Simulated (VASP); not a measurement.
# LiMg (Amm2) in VASP: notebook

Runs on LiMg. Level: PBEsol. Tasks: single point.

Everything below comes from runs of VASP 6.6.1. Logs are shortened: lines on timing, memory, paths and dates and some standing lists are left out, and cuts for length are marked.

### Step 1. The cell of the first run

The structure is orthorhombic, space group Amm2 (No. 38). The conventional cell has a = 4.867 Å, b = 4.940 Å, c = 3.450 Å, α = 90.00°, β = 90.00°, γ = 90.00°. Within 3.6 Å of Li (site symmetry mm2) lie 8 Mg at 2.72 to 3.50 Å and 6 Li at 3.01 to 3.45 Å. Mg (site symmetry mm2) has 8 Li at 2.72 to 3.50 Å and 6 Mg at 3.01 to 3.45 Å within 3.6 Å.

### Step 2. Single point, PBEsol

File INCAR:

```
SYSTEM = LiMg
ALGO = Normal ; EDIFF = 1E-6
ENCUT = 520 ; GGA = PS
ISIF = 2 ; ISMEAR = 0
LASPH = .TRUE. ; LCHARG = .FALSE.
LREAL = .FALSE. ; LWAVE = .FALSE.
NBANDS = 10 ; NELM = 100
PREC = Accurate ; SIGMA = 0.15
```

File KPOINTS:

```
k-points
0
G
  22 22 12
  0 0 0
```

File POSCAR:

```
LiMg
1.0
    1.7251686946     -2.4698149438      0.0000000000
    1.7251686946      2.4698149438      0.0000000000
    0.0000000000      0.0000000000      4.8672302349
Li Mg
1 1
Direct
    0.1449133646      0.1449133646      0.0000000000
    0.5000000000      0.5000000000      0.5000000000
```

Potentials or basis: VASP PAW PBE potentials, release 64 (Li_sv, Mg).

On the command line:

```
> cat potpaw_PBE.64/Li_sv/POTCAR potpaw_PBE.64/Mg/POTCAR > POTCAR
> mpirun -np 1 vasp_std > vasp.out
```

OUTCAR:

```text
SYSTEM = LiMg
   EDIFF = 1E-6
   ENCUT = 520
   GGA = PS
   ISIF = 2
   ISMEAR = 0
   LASPH = .TRUE.
   LREAL = .FALSE.
   NELM = 100
   PREC = Accurate

 ion  position               nearest neighbor table
   1  0.145  0.145  0.000-   2 2.72   2 2.72
   2  0.500  0.500  0.500-   1 2.72   1 2.72

  LATTYP: Found a base centered orthorhombic cell.
 ALAT       =     3.4503373892
 B/A-ratio  =     1.4316367736
 C/A-ratio  =     1.4106534190

  Lattice vectors:

 A1 = (   1.7251686946,  -2.4698149438,   0.0000000000)
 A2 = (   1.7251686946,   2.4698149438,   0.0000000000)
 A3 = (   0.0000000000,   0.0000000000,   4.8672302349)

Analysis of symmetry for initial positions (statically):
=====================================================================
 Subroutine PRICEL returns:
 Original cell was already a primitive cell.

 Routine SETGRP: Setting up the symmetry group for a
 base centered orthorhombic supercell.

 Subroutine GETGRP returns: Found  4 space group operations
 (whereof  4 operations were pure point group operations)
 out of a pool of  8 trial point group operations.

The static configuration has the point symmetry C_2v.

Analysis of symmetry for dynamics (positions and initial velocities):
=====================================================================
 Subroutine PRICEL returns:
 Original cell was already a primitive cell.

 Routine SETGRP: Setting up the symmetry group for a
 base centered orthorhombic supercell.

 Subroutine GETGRP returns: Found  4 space group operations
 (whereof  4 operations were pure point group operations)
 out of a pool of  8 trial point group operations.

The dynamic configuration has the point symmetry C_2v.

 Subroutine INISYM returns: Found  4 space group operations
 (whereof  4 operations are pure point group operations),
 and found     1 'primitive' translations

----------------------------------------------------------------------------------------

                                     Primitive cell

  volume of cell :      41.4771

  direct lattice vectors                    reciprocal lattice vectors
     1.725168695 -2.469814944  0.000000000     0.289826729 -0.202444317  0.000000000
     1.725168695  2.469814944  0.000000000     0.289826729  0.202444317  0.000000000
     0.000000000  0.000000000  4.867230235     0.000000000  0.000000000  0.205455660

  length of vectors
     3.012672050  3.012672050  4.867230235     0.353529680  0.353529680  0.205455660

  position of ions in fractional coordinates (direct lattice)
     0.144913365  0.144913365  0.000000000
     0.500000000  0.500000000  0.500000000

  ion indices of the primitive-cell ions
   primitive index   ion index
                 1           1
                 2           2

----------------------------------------------------------------------------------------

 KPOINTS: k-points

Automatic generation of k-mesh.
 Grid dimensions read from file:
 generate k-points for:   22   22   12

 Generating k-lattice:

  Cartesian coordinates                     Fractional coordinates (reciprocal lattice)
     0.013173942 -0.009202014  0.000000000     0.045454545  0.000000000  0.000000000
     0.013173942  0.009202014  0.000000000     0.000000000  0.045454545  0.000000000
     0.000000000  0.000000000  0.017121305     0.000000000  0.000000000  0.083333333

  Length of vectors
     0.016069531  0.016069531  0.017121305

  Shift w.r.t. Gamma in fractional coordinates (k-lattice)
     0.000000000  0.000000000  0.000000000

 Subroutine IBZKPT returns following result:
 ===========================================

 Found    931 irreducible k-points:

 Following reciprocal coordinates:
            Coordinates               Weight
  0.000000  0.000000  0.000000      1.000000
  0.045455  0.000000  0.000000      4.000000
  0.090909  0.000000  0.000000      4.000000
  0.136364  0.000000  0.000000      4.000000
  0.181818  0.000000  0.000000      4.000000
  0.227273  0.000000  0.000000      4.000000
[... 16 lines left out ...]
  0.500000  0.045455  0.000000      4.000000
 -0.454545  0.045455  0.000000      4.000000
 [... further k-points ...]
   k-points           NKPTS =    931   k-points in BZ     NKDIM =    931   number of bands    NBANDS=     10
   number of dos      NEDOS =    301   number of ions     NIONS =      2
   total plane-waves  NPLWV =  20736
   dimension x,y,z NGX =    24 NGY =   24 NGZ =   36
   dimension x,y,z NGXF=    48 NGYF=   48 NGZF=   72
   ions per type =               1   1
   NGX,Y,Z   is equivalent  to a cutoff of  13.24, 13.24, 12.30 a.u.
   NGXF,Y,Z  is equivalent  to a cutoff of  26.49, 26.49, 24.59 a.u.
 SYSTEM =  LiMg
   PREC   = accura    normal or accurate (medium, high low for compatibility)
   ISTART =      0    job   : 0-new  1-cont  2-samecut
   ICHARG =      2    charge: 1-file 2-atom 10-const
   ISPIN  =      1    spin polarized calculation?
   LNONCOLLINEAR =      F non collinear calculations
   LSORBIT =      F    spin-orbit coupling
   LASPH  =      T    aspherical Exc in radial PAW
   ENCUT  =  520.0 eV  38.22 Ry    6.18 a.u.   5.60  5.60  9.05*2*pi/ulx,y,z
   NELM   =    100;   NELMIN=  2; NELMDL= -5     # of ELM steps
   EDIFF  = 0.1E-05   stopping-criterion for ELM
   LREAL  =      F    real-space projection
   EDIFFG = 0.1E-04   stopping-criterion for IOM
   NSW    =      0    number of steps for IOM
   IBRION =     -1    ionic relax: 0-MD 1-quasi-New 2-CG
   NFREE  =      0    steps in history (QN), initial steepest desc. (CG)
   ISIF   =      2    stress and relaxation
   ISYM   =      2    0-nonsym 1-usesym 2-fastsym
   POTIM  = 0.5000    time-step for ionic-motion
   TEBEG  =    0.0;   TEEND  =   0.0 temperature during run
   PSTRESS=    0.0 pullay stress
   NELECT =       5.0000    total number of electrons
   NUPDOWN=      -1.0000    fix difference up-down
   EMIN   =  10.00;   EMAX   =-10.00  energy-range for DOS
   EFERMI =   0.00;   METHOD = LEGACY
   ISMEAR =     0;   SIGMA  =   0.15  broadening in eV -4-tet -1-fermi 0-gaus
   EFERMI_NEDOS =   21; number of points for ismear=-14 and -15
   IALGO  =     38    algorithm
   IMIX   =      4    mixing-type and parameters
     AMIX     =   0.40;   BMIX     =  1.00
     AMIX_MAG =   1.60;   BMIX_MAG =  1.00
  volume/ion in A,a.u.               =      20.74       139.95
  Fermi-wavevector in a.u.,A,eV,Ry     =   0.808715  1.528250  8.898483  0.654020
  Thomas-Fermi vector in A             =   1.917572
   LORBIT       =      0    0 simple, 1 ext, 2 COOP (PROOUT), +10 PAW based schemes
   GGA     = PS    functional components
   LHFCALC =     F    Hartree Fock is set to
   AEXX    =    0.0000 exact exchange contribution
   IVDW    =     0    specifies the selected vdW correction
   LEPSILON=     F    determine dielectric tensor
   LRPA    =     F    only Hartree local field effects (RPA)
 non-spin polarized calculation
 Gauss-broadening in eV      SIGMA  =   0.15
  energy-cutoff  :      520.00
  volume of cell :       41.48
 maximum number of plane-waves:      1140
   NGX = 11   NGY = 11   NGZ = 19

 number of electron       5.0000000 magnetization

 Free energy of the ion-electron system (eV)
  ---------------------------------------------------
  ext. energy  EPLUGINS =         0.00000000
  ---------------------------------------------------
  free energy    TOTEN  =        -3.62366091 eV

  energy without entropy =       -3.61418407  energy(sigma->0) =       -3.61892249

 E-fermi :   1.6930     XC(G=0):  -7.9601

 val. band max:        1.6898987038   @ k =   0.5000   0.1364   0.4167
 cond. band min:       1.6931076810   @ k =   0.1818   0.1818   0.1667
 fundamental gap:      0.0032089772
 Fermi energy:         1.6929727879

 k-point     1 :       0.0000    0.0000    0.0000
  band No.  band energies     occupation
      1     -44.0410      2.00000
      2      -3.9948      2.00000
      3       1.1258      2.00000
      4       3.3112      0.00000
      5      11.9964      0.00000
      6      12.0949      0.00000
      7      13.5825      0.00000
      8      14.6478      0.00000
      9      16.3969      0.00000
     10      16.5684      0.00000

 k-point     2 :       0.0455    0.0000    0.0000
  band No.  band energies     occupation
      1     -44.0408      2.00000
      2      -3.9583      2.00000
      3       1.1621      2.00000
      4       3.3334      0.00000
      5      11.2628      0.00000
      6      12.0920      0.00000
      7      14.0174      0.00000
      8      14.8674      0.00000
      9      16.1721      0.00000
     10      16.2400      0.00000

 k-point     3 :       0.0909    0.0000    0.0000
  band No.  band energies     occupation
      1     -44.0402      2.00000
      2      -3.8489      2.00000
      3       1.2710      1.99993
      4       3.3985      0.00000
      5      10.1044      0.00000
      6      11.9386      0.00000
      7      14.3748      0.00000
      8      15.0439      0.00000
      9      15.3461      0.00000
     10      16.1564      0.00000

 k-point     4 :       0.1364    0.0000    0.0000
  band No.  band energies     occupation
      1     -44.0394      2.00000
      2      -3.6669      2.00000
      3       1.4523      1.97674
      4       3.5008      0.00000
      5       8.9104      0.00000
      6      11.7398      0.00000
      7      14.0947      0.00000
      8      14.1738      0.00000
      9      14.8588      0.00000
     10      16.1302      0.00000
[... 222 lines left out ...]
 k-point    22 :       0.4545    0.0455    0.0000
  band No.  band energies     occupation
      1     -44.0318      2.00000
      2      -0.2168      2.00000
      3       0.9002      2.00000
      4       4.8473      0.00000
      5       6.1468      0.00000
      6       6.4214      0.00000
      7       8.5674      0.00000
      8      10.4074      0.00000
      9      13.0670      0.00000
     10      15.5972      0.00000

 k-point    23 :       0.5000    0.0455    0.0000
  band No.  band energies     occupation
      1     -44.0316      2.00000
      2      -0.0409      2.00000
      3       0.7092      2.00000
      4       4.9776      0.00000
      5       6.2101      0.00000
      6       6.2691      0.00000
      7       8.4799      0.00000
      8      10.5951      0.00000
      9      12.8991      0.00000
     10      15.7840      0.00000

 k-point    24 :      -0.4545    0.0455    0.0000
  band No.  band energies     occupation
      1     -44.0319      2.00000
      2      -0.6620      2.00000
      3       1.4168      1.99078
      4       4.4548      0.00000
      5       6.0438      0.00000
      6       6.9147      0.00000
      7       8.7630      0.00000
      8      10.8457      0.00000
      9      12.7921      0.00000
     10      16.0261      0.00000

 [... further k-points ...]

------------------------ aborting loop because EDIFF is reached ----------------------------------------

  FORCE on cell =-STRESS in cart. coord.  units (eV):
  Direction    XX          YY          ZZ          XY          YZ          ZX
  --------------------------------------------------------------------------------------
  -------------------------------------------------------------------------------------
  Total       -0.2612594     -0.0669837      0.7724483      0.0000000      0.0000000      0.0000000
  in kB      -10.0919387     -2.5874511     29.8381683      0.0000000      0.0000000      0.0000000
  external PRESSURE =       5.7195929 kB  Pullay stress =       0.0000000 kB

 VOLUME and BASIS-vectors are now :
 -----------------------------------------------------------------------------
  energy-cutoff  :      520.00
  volume of cell :       41.48
      direct lattice vectors                 reciprocal lattice vectors
     1.725168695 -2.469814944  0.000000000     0.289826729 -0.202444317  0.000000000
     1.725168695  2.469814944  0.000000000     0.289826729  0.202444317  0.000000000
     0.000000000  0.000000000  4.867230235     0.000000000  0.000000000  0.205455660

 POSITION                                       TOTAL-FORCE (eV/Angst)
 -----------------------------------------------------------------------------------
      0.50000      0.00000      0.00000        -0.518977      0.000000      0.000000
      1.72517      0.00000      2.43362         0.518977      0.000000      0.000000
 -----------------------------------------------------------------------------------
    total drift:                                0.000768     -0.000000     -0.000000

  FREE ENERGIE OF THE ION-ELECTRON SYSTEM (eV)
  ---------------------------------------------------
  free  energy   TOTEN  =        -3.6236609082 eV

  energy  without entropy=       -3.6141840674  energy(sigma->0) =       -3.61892249
```

Wall time 1.8 min (1 thread of Intel Xeon Platinum 8488C (Sapphire Rapids), shared host); peak memory 0.49 GiB.

Results:

```yaml
Free_energy: -3.6237 eV
Largest_force: 0.519 eV/Å
Band_gap_on_the_k_mesh: zero (an odd number of electrons rules out a gap without spin polarisation)
```

Forces on the atoms (eV/Å):
```
Li  -0.519  0.000  0.000
Mg   0.519  0.000  0.000
```

Caveat: the cell differs from its parent crystal (all Li atoms moved -0.500 Å, as atom 1 towards its neighbour atom 1 (Li) at 3.450 Å); the cutoff is under 1.25 times the usual one of these potentials, so pressure, stress and relaxed cells hold a basis-set (Pulay) error; the PAW data sets were made with another functional, which shifts forces and pressure a little.

### Step 3. Single point, PBEsol

File INCAR:

```
PREC = Accurate
ENCUT = 520
EDIFF = 1E-7
ISMEAR = 0
SIGMA = 0.15
LREAL = F
LASPH = T
NELM = 100
ALGO = Normal
ISIF = 2
LWAVE = F
LCHARG = T
GGA = PS
LELF = T
LVHAR = T
NBANDS = 10
```

File KPOINTS:

```
regular mesh
0
Gamma
  22 22 12
```

POSCAR, as its differences from that of step 2:

```diff
@@ -8,3 +8,3 @@
 Direct
-    0.1449133646      0.1449133646      0.0000000000
+    0.0724566823      0.0724566823      0.0000000000
     0.5000000000      0.5000000000      0.5000000000
```

Potentials or basis: VASP PAW PBE potentials, release 64 (Li_sv, Mg).

On the command line:

```
> cat potpaw_PBE.64/Li_sv/POTCAR potpaw_PBE.64/Mg/POTCAR > POTCAR
> mpirun -np 1 vasp_std > vasp.out
```

Wall time 1.8 min (1 thread of Intel Xeon Platinum 8488C (Sapphire Rapids), shared host); peak memory 0.49 GiB.

It converged, with:

| Item | Value |
| --- | --- |
| Free energy | -3.7256 eV |
| Largest force | 0.284 eV/Å |
| Band gap on the k mesh | zero (an odd number of electrons rules out a gap without spin polarisation) |

Forces on the atoms (eV/Å):
```
Li  -0.284  0.000  0.000
Mg   0.284  0.000  0.000
```

Levels at points of the mesh, in eV from the Fermi level:
| k point | band 1 | band 2 | band 3 | band 4 | band 5 | band 6 | band 7 |
| --- | --- | --- | --- | --- | --- | --- | --- |
| (0.00, 0.00, 0.00) | -45.67 | -5.68 | -0.52 | 1.61 | 10.28 | 10.48 | 11.60 |
| (0.50, 0.00, 0.00) | -45.66 | -1.65 | -1.15 | 3.48 | 4.38 | 4.59 | 6.83 |
| (0.50, 0.50, 0.00) | -45.65 | -0.69 | 0.85 | 4.82 | 5.03 | 5.08 | 5.78 |
| (0.00, 0.00, 0.50) | -45.67 | -5.12 | -2.88 | 6.73 | 8.47 | 11.03 | 11.07 |
| (0.50, 0.00, 0.50) | -45.66 | -0.95 | -0.13 | -0.02 | 2.28 | 9.73 | 10.40 |
| (0.50, 0.50, 0.50) | -45.65 | 0.50 | 1.18 | 1.19 | 3.25 | 6.47 | 6.51 |

Caveat: the cell differs from its parent crystal (all Li atoms moved -0.250 Å, as atom 1 towards its neighbour atom 1 (Li) at 3.450 Å); the cutoff is under 1.25 times the usual one of these potentials, so pressure, stress and relaxed cells hold a basis-set (Pulay) error; the PAW data sets were made with another functional, which shifts forces and pressure a little.
